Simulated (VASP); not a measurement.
# Lattice of InBi across functionals and dispersion corrections

How close do the usual functionals, with and without dispersion, come to the cell of InBi? The levels: LDA, PBEsol, r2SCAN, r2SCAN + rVV10, BLYP + D3(BJ), PBEsol + D3(BJ), optB86b-vdW and SCAN. LASPH is on for some levels and off for others; the table marks which. The start is a cell from a database of measured crystal structures.

Calculated with VASP 6.6.1; LDA; plane waves and PAW (In_d, Bi_d), in the first sound run; inputs show where later runs differ.

**What experiment says.**

“Magnetotransport Properties and Fermi Surface Topology of Nodal line Semimetal InBi” (2022, arxiv:2210.16527) reports for InBi, tetragonal P4/nmm, by powder XRD refinement (powder from Bridgman-grown crystal): lattice constant a 5.01 ± 0.02 Å [a and b printed with different precision (5.01(2) vs 5.012(2)) for a tetragonal cell …].

**1. Set-up**

Before any relaxation, the start is as follows. It takes space group P4/nmm (No. 129, tetragonal). Conventional cell: a = 5.005 Å, b = 5.005 Å, c = 4.771 Å, α = 90.00°, β = 90.00°, γ = 90.00°. Nearest to In lie 4 Bi at 3.13 Å. Nearest to Bi lie 4 In at 3.13 Å. Farther neighbours are not listed.

Coordinates:

```cif
data_structure
_symmetry_space_group_name_H-M 'P4/nmm:1'
_symmetry_Int_Tables_number 129
_cell_length_a 5.0050
_cell_length_b 5.0050
_cell_length_c 4.7710
_cell_angle_alpha 90.000
_cell_angle_beta 90.000
_cell_angle_gamma 90.000
_cell_volume 119.51
loop_
_atom_site_label
_atom_site_type_symbol
_atom_site_symmetry_multiplicity
_atom_site_Wyckoff_symbol
_atom_site_fract_x
_atom_site_fract_y
_atom_site_fract_z
_atom_site_occupancy
In1 In 2 a 0.00000 0.00000 0.00000 1
Bi1 Bi 2 c 0.00000 0.50000 0.39300 1
```

**2. Relaxation with LDA**

The start need not lie at this functional's minimum. ISIF = 3 frees volume, shape and positions, and EDIFFG sets the threshold on forces and stress at which the search stops. LDA, the lowest rung, knows the local density alone.

Input file INCAR:

```
SYSTEM = InBi
PREC = Accurate
ENCUT = 520
EDIFF = 1E-06
NELM = 100
ISMEAR = -1
SIGMA = 0.05
LREAL = .FALSE.
ALGO = Normal
GGA = CA
NBANDS = 34
LORBIT = 11
LWAVE = .FALSE.
LCHARG = .FALSE.
KPAR = 4
IBRION = 2
NSW = 60
ISIF = 3
EDIFFG = -0.01
```

Input file POSCAR:

```
InBi
1.0
    5.0050000000      0.0000000000      0.0000000000
    0.0000000000      5.0050000000      0.0000000000
    0.0000000000      0.0000000000      4.7710000000
In Bi
2 2
Direct
    0.0000000000      0.0000000000      0.0000000000
    0.5000000000      0.5000000000      0.0000000000
    0.0000000000      0.5000000000      0.3930000000
    0.5000000000      0.0000000000      0.6070000000
```

Input file KPOINTS:

```
Automatic mesh
0
Gamma
5 5 5
0 0 0
```

The projector-augmented-wave data sets are In_d and Bi_d (PBE family, release 64).

Started as:

```
$ mpirun -np 4 vasp_std
```

What it wrote:

```text
[banner, memory and clock lines left out]
running    4 mpi-ranks, on    1 nodes
 distrk:  each k-point on    1 cores,    4 groups
 distr:  one band on    1 cores,    1 groups

 POSCAR found type information on POSCAR InBi
 POSCAR found :  2 types and       4 ions
|                                                                             |
|               ----> ADVICE to this user running VASP <----                  |
|                                                                             |
|     You enforced a specific xc type in the INCAR file but a different       |
|     [... a line on the potential file left out ...]
|     I HOPE YOU KNOW WHAT YOU ARE DOING!                                     |
|                                                                             |

 LDA part: xc-table for (Slater(with rela. corr.)+CA(PZ))
 , standard interpolation
 POSCAR, INCAR and KPOINTS ok, starting setup
 FFT: planning ... GRIDC
 FFT: planning ... GRID_SOFT
 FFT: planning ... GRID
 WAVECAR not read
 entering main loop
       N       E                     dE             d eps       ncg     rms          rms(c)
DAV:   1     0.602025279634E+03    0.60203E+03   -0.28539E+04  1224   0.213E+03
DAV:   2     0.500825528718E+02   -0.55194E+03   -0.54613E+03  1224   0.532E+02
DAV:   3    -0.129251247732E+02   -0.63008E+02   -0.62413E+02  1414   0.207E+02
DAV:   4    -0.158083262228E+02   -0.28832E+01   -0.28758E+01  1444   0.472E+01
DAV:   5    -0.159563120399E+02   -0.14799E+00   -0.14795E+00  2000   0.937E+00    0.373E+00
DAV:   6    -0.158079899428E+02    0.14832E+00   -0.31393E-01  1446   0.729E+00    0.169E+00
DAV:   7    -0.157806827162E+02    0.27307E-01   -0.10866E-01  1626   0.355E+00    0.413E-01
DAV:   8    -0.157791855946E+02    0.14971E-02   -0.85569E-03  1576   0.985E-01    0.169E-01
DAV:   9    -0.157789692722E+02    0.21632E-03   -0.62332E-04  1944   0.185E-01    0.617E-02
DAV:  10    -0.157789647372E+02    0.45350E-05   -0.45789E-05  1468   0.643E-02    0.257E-02
DAV:  11    -0.157789650432E+02   -0.30595E-06   -0.61856E-06  1344   0.219E-02
   1 F= -.15778965E+02 E0= -.15774754E+02  d E =-.157790E+02
 curvature:   0.00 expect dE= 0.000E+00 dE for cont linesearch  0.000E+00
 trial: gam= 0.00000 g(F)=  0.331E-04 g(S)=  0.131E+00 ort = 0.000E+00 (trialstep = 0.100E+01)
 search vector abs. value=  0.131E+00
 bond charge predicted
       N       E                     dE             d eps       ncg     rms          rms(c)
DAV:   1    -0.190158591502E+02   -0.32369E+01   -0.82959E+01  1542   0.113E+02    0.102E+01
DAV:   2    -0.162277832964E+02    0.27881E+01   -0.70876E+00  1426   0.404E+01    0.363E+00
DAV:   3    -0.158312304620E+02    0.39655E+00   -0.15921E+00  1670   0.162E+01    0.103E+00
DAV:   4    -0.158240019143E+02    0.72285E-02   -0.73874E-02  1358   0.205E+00    0.364E-01
DAV:   5    -0.158247421568E+02   -0.74024E-03   -0.76748E-03  1588   0.570E-01    0.232E-01
DAV:   6    -0.158252548856E+02   -0.51273E-03   -0.12339E-03  1540   0.259E-01    0.296E-02
DAV:   7    -0.158252514471E+02    0.34385E-05   -0.11243E-04  1486   0.116E-01    0.154E-02
DAV:   8    -0.158252498143E+02    0.16327E-05   -0.92389E-06  1300   0.248E-02    0.650E-03
DAV:   9    -0.158252497372E+02    0.77110E-07   -0.10524E-06   718   0.993E-03
   2 F= -.15825250E+02 E0= -.15821486E+02  d E =-.462847E-01
[... from here on, the cycles between the ionic steps are left out ...]
   3 F= -.15830535E+02 E0= -.15826629E+02  d E =-.515700E-01
   4 F= -.15835368E+02 E0= -.15831643E+02  d E =-.483317E-02
   5 F= -.15838458E+02 E0= -.15834971E+02  d E =-.792261E-02
   6 F= -.15836522E+02 E0= -.15833509E+02  d E =-.598729E-02
   7 F= -.15838981E+02 E0= -.15835653E+02  d E =-.844633E-02
   8 F= -.15839171E+02 E0= -.15835800E+02  d E =-.189373E-03
   9 F= -.15839542E+02 E0= -.15836048E+02  d E =-.560606E-03
  10 F= -.15839678E+02 E0= -.15836129E+02  d E =-.697027E-03
 curvature:  -3.22 expect dE=-0.126E-03 dE for cont linesearch -0.234E-04
 ZBRENT: increasing intervall
 opt :  10.7206  next Energy=   -15.839763 (dE=-0.782E-03)
 bond charge predicted
       N       E                     dE             d eps       ncg     rms          rms(c)
DAV:   1    -0.158400795441E+02   -0.40043E-03   -0.60787E-01  1402   0.421E+00    0.279E-01
DAV:   2    -0.158405229241E+02   -0.44338E-03   -0.26079E-02  1716   0.141E+00    0.167E-01
DAV:   3    -0.158396022181E+02    0.92071E-03   -0.22001E-03  1798   0.547E-01    0.322E-02
DAV:   4    -0.158396296195E+02   -0.27401E-04   -0.50538E-04  1326   0.211E-01    0.243E-02
DAV:   5    -0.158396270745E+02    0.25450E-05   -0.40696E-05  1730   0.665E-02    0.136E-02
DAV:   6    -0.158396270345E+02    0.39995E-07   -0.47641E-06  1176   0.288E-02
  11 F= -.15839627E+02 E0= -.15835980E+02  d E =-.645628E-03
 curvature: -11.72 expect dE=-0.311E-03 dE for cont linesearch -0.259E-03
 trial: gam= 0.00000 g(F)=  0.922E-05 g(S)=  0.173E-04 ort =-0.588E-04 (trialstep = 0.320E+01)
 search vector abs. value=  0.265E-04
 reached required accuracy - stopping structural energy minimisation
```

It took 2.2 min on 4 MPI ranks of AMD EPYC 7R43, shared host; peak memory 0.83 GiB; 8.6 min of CPU time.

The logs omit lines about the potential files and the build; timing stands in the text.

Parts of OUTCAR (step 2):

```text
ion  position               nearest neighbor table
   1  0.000  0.000  0.000-   3 3.13   4 3.13   3 3.13   4 3.13   2 3.54   2 3.54   2 3.54   2 3.54
                             4 3.83   4 3.83   3 3.83   3 3.83
   2  0.500  0.500  0.000-   3 3.13   4 3.13   4 3.13   3 3.13   1 3.54   1 3.54   1 3.54   1 3.54
                             4 3.83   4 3.83   3 3.83   3 3.83
   3  0.000  0.500  0.393-   1 3.13   2 3.13   1 3.13   2 3.13   4 3.68   4 3.68   4 3.68   4 3.68
                             2 3.83   1 3.83   2 3.83   1 3.83
   4  0.500  0.000  0.607-   1 3.13   2 3.13   2 3.13   1 3.13   3 3.68   3 3.68   3 3.68   3 3.68
                             1 3.83   2 3.83   1 3.83   2 3.83

  LATTYP: Found a simple tetragonal cell.
 ALAT       =     5.0050000000
 C/A-ratio  =     0.9532467532

 Subroutine GETGRP returns: Found 16 space group operations
 (whereof  8 operations were pure point group operations)

The static configuration has the point symmetry D_2d.
 The point group associated with its full space group is D_4h.

 Found     18 irreducible k-points:

   k-points           NKPTS =     18   k-points in BZ     NKDIM =     18   number of bands    NBANDS=     34

   dimension x,y,z NGX =    40 NGY =   40 NGZ =   36
   dimension x,y,z NGXF=    80 NGYF=   80 NGZF=   72

   ENCUT  =  520.0 eV  38.22 Ry    6.18 a.u.   9.31  9.31  8.87*2*pi/ulx,y,z

   NELECT =      56.0000    total number of electrons

 k-points in reciprocal lattice and weights: Automatic mesh
   0.00000000  0.00000000  0.00000000       0.008
   0.20000000  0.00000000  0.00000000       0.032
   0.40000000  0.00000000  0.00000000       0.032
   0.20000000  0.20000000  0.00000000       0.032
   0.40000000  0.20000000  0.00000000       0.064
   0.40000000  0.40000000  0.00000000       0.032
   0.00000000  0.00000000  0.20000000       0.016
   0.20000000  0.00000000  0.20000000       0.064
   0.40000000  0.00000000  0.20000000       0.064
[...]
0.40000000  0.20000000  0.40000000       0.128
   0.40000000  0.40000000  0.40000000       0.064

 average (electrostatic) potential at core
       1 -93.4116       2 -93.4116       3-103.1119       4-103.1119

 E-fermi :   7.1982

 k-point     1 :       0.0000    0.0000    0.0000
  band No.  band energies     occupation
    ...
     23       2.8172      2.00000
     24       3.8184      2.00000
     25       3.8184      2.00000
     26       4.6306      2.00000
     27       5.0328      2.00000
     28       8.2167      0.00000
     29       8.5680      0.00000
     30       8.5680      0.00000
     31      10.5742      0.00000
     32      10.5742      0.00000
    ...

 k-point     2 :       0.2000    0.0000    0.0000
  band No.  band energies     occupation
    ...
     24       2.8528      2.00000
     25       4.1184      2.00000
     26       5.1017      2.00000
     27       6.6082      1.99998
     28       6.7853      1.99948
     29       7.7601      0.00003
     30       9.3526      0.00000
     31       9.5277      0.00000
     32      10.3940      0.00000
     33      10.8444      0.00000
    ...

 k-point     3 :       0.4000    0.0000    0.0000
  band No.  band energies     occupation
    ...
     24       2.7981      2.00000
     25       4.9802      2.00000
     26       5.3419      2.00000
     27       5.7051      2.00000
     28       6.2864      2.00000
     29       8.5404      0.00000
     30       8.9337      0.00000
     31       9.2827      0.00000
     32      10.6157      0.00000
     33      11.6116      0.00000
    ...

  Total       -0.0155223     -0.0155223      0.0308621      0.0000000      0.0000000      0.0000000
  in kB       -0.2197648     -0.2197648      0.4369477      0.0000000      0.0000000      0.0000000
  external PRESSURE =      -0.0008607 kB  Pullay stress =       0.0000000 kB

  energy-cutoff  :      520.00
  volume of cell :      113.16
      direct lattice vectors                 reciprocal lattice vectors
     4.875624880  0.000000000  0.000000000     0.205101915  0.000000000  0.000000000
     0.000000000  4.875624880 -0.000000000     0.000000000  0.205101915  0.000000000
     0.000000000 -0.000000000  4.760434637     0.000000000  0.000000000  0.210064853

 POSITION                                       TOTAL-FORCE (eV/Angst)
 -----------------------------------------------------------------------------------
      0.00000      0.00000     -0.00000         0.000000     -0.000000      0.000000
      2.43781      2.43781     -0.00000         0.000000      0.000000      0.000000
      0.00000      2.43781      1.91167         0.000000      0.000000     -0.009776
      2.43781      4.87562      2.84877         0.000000     -0.000000      0.009776
 -----------------------------------------------------------------------------------
    total drift:                               -0.000000      0.000000      0.000000

  FREE ENERGIE OF THE ION-ELECTRON SYSTEM (eV)
  ---------------------------------------------------
  free  energy   TOTEN  =       -15.8396270345 eV

  energy  without entropy=      -15.8323336303  energy(sigma->0) =      -15.83598033

 reached required accuracy - stopping structural energy minimisation

 total charge
# of ion       s       p       d       tot
------------------------------------------
    1        0.999   0.530   9.862  11.390
    2        0.999   0.530   9.862  11.390
    3        1.537   1.363   9.922  12.822
    4        1.537   1.363   9.922  12.822
--------------------------------------------------
tot          5.070   3.786  39.568  48.424

[... 3 further parts left out ...]
```

CONTCAR:

```
InBi
   1.00000000000000
     4.8756248800585826    0.0000000000000000    0.0000000000000000
     0.0000000000000000    4.8756248800585826   -0.0000000000000000
     0.0000000000000000   -0.0000000000000000    4.7604346365292995
  In              Bi
     2     2
Direct
     0.0000000000000000    0.0000000000000000    0.0000000000000000
     0.5000000000000000    0.5000000000000000    0.0000000000000000
     0.0000000000000000    0.5000000000000000    0.4015743451139200
     0.5000000000000000    1.0000000000000000    0.5984256548860798
```

The k-mesh is coarse for a metal. The PAW data sets were made with PBE, though LDA sets exist; this is a small mismatch. The run keeps the 16 symmetry operations of its start, so it cannot find a distortion of lower symmetry.

The steps of the relaxation:

| step | energy less that of the first step (eV) | largest force (eV/Å) | pressure (GPa) | volume (Å³) |
| --- | --- | --- | --- | --- |
| 1 | 0.0000 | 0.0185 | -2.47 | 119.51 |
| 2 | -0.0463 | 0.2116 | 1.07 | 111.72 |
| 3 | -0.0516 | 0.1626 | 0.13 | 113.53 |
| 4 | -0.0564 | 0.1167 | 0.06 | 113.52 |
| 5 | -0.0595 | 0.0650 | 0.02 | 113.50 |
| 6 | -0.0576 | 0.0355 | -0.05 | 113.45 |
| 7 | -0.0600 | 0.0312 | -0.01 | 113.49 |
| 8 | -0.0602 | 0.0255 | -0.03 | 113.45 |
| 9 | -0.0606 | 0.0106 | 0.01 | 113.33 |
| 10 | -0.0607 | 0.0040 | -0.04 | 113.27 |
| 11 | -0.0607 | 0.0098 | 0.00 | 113.16 |

| conventional cell, symmetrised | before | after | change |
| --- | --- | --- | --- |
| a (Å) | 5.005 | 4.876 | -2.6 % |
| b (Å) | 5.005 | 4.876 | -2.6 % |
| c (Å) | 4.771 | 4.760 | -0.2 % |
| volume (Å³/atom) | 29.88 | 28.29 | -5.3 % |

The atoms that moved most (Å, as changes of fractional coordinates times the final cell):

| atom | dx | dy | dz | length |
| --- | --- | --- | --- | --- |
| Bi3 | 0.000 | 0.000 | 0.041 | 0.041 |
| Bi4 | 0.000 | 0.000 | -0.041 | 0.041 |

The relaxed structure:

```
In Bi
1.0
     4.87562    0.00000    0.00000
     0.00000    4.87562    0.00000
     0.00000    0.00000    4.76043
In Bi
2 2
Direct
  0.00000 0.00000 0.00000
  0.50000 0.50000 0.00000
  0.00000 0.50000 0.40157
  0.50000 0.00000 0.59843
```

Numbers from this step:

- electrons: 56
- bands: 34
- irreducible k-points: 18
- symmetry operations: 16
- free energy (TOTEN): -15.84 eV
- energy at zero smearing: -15.84 eV
- Fermi energy: 7.198 eV
- pressure: -8.61e-5 GPa
- metallic: yes
- SCF cycles over all ionic steps: 78

It ends with a largest force of 0.010 eV/Å and a pressure of 0.00 GPa. The volume lies -5.3 % from that of the database's start, which holds the thermal and zero-point expansion of its experiment. LDA is known to overbind. The conventional cell has a = 4.876 and c = 4.760 Å.

(Part 1 of 4 ends here.)

[Lines on the potential files, build, host, timing and source positions are cut from VASP's logs without a mark.]

[Logs are printed without paths, hosts, clocks, repeated set-up lines and the standing remarks that a program may print on its own settings, such as how far it seeks lower states.]

[Hosts, paths, dates, database ids (printed as entryN), source tags and the programs' standing remarks are cut or masked in the printed files.]

[A measured line is paired with the nearest computed mode of its activity, which favours agreement.]

[In band tables of VASP the shares of atoms and orbitals are scaled to a sum of 1 inside the atoms' spheres.]
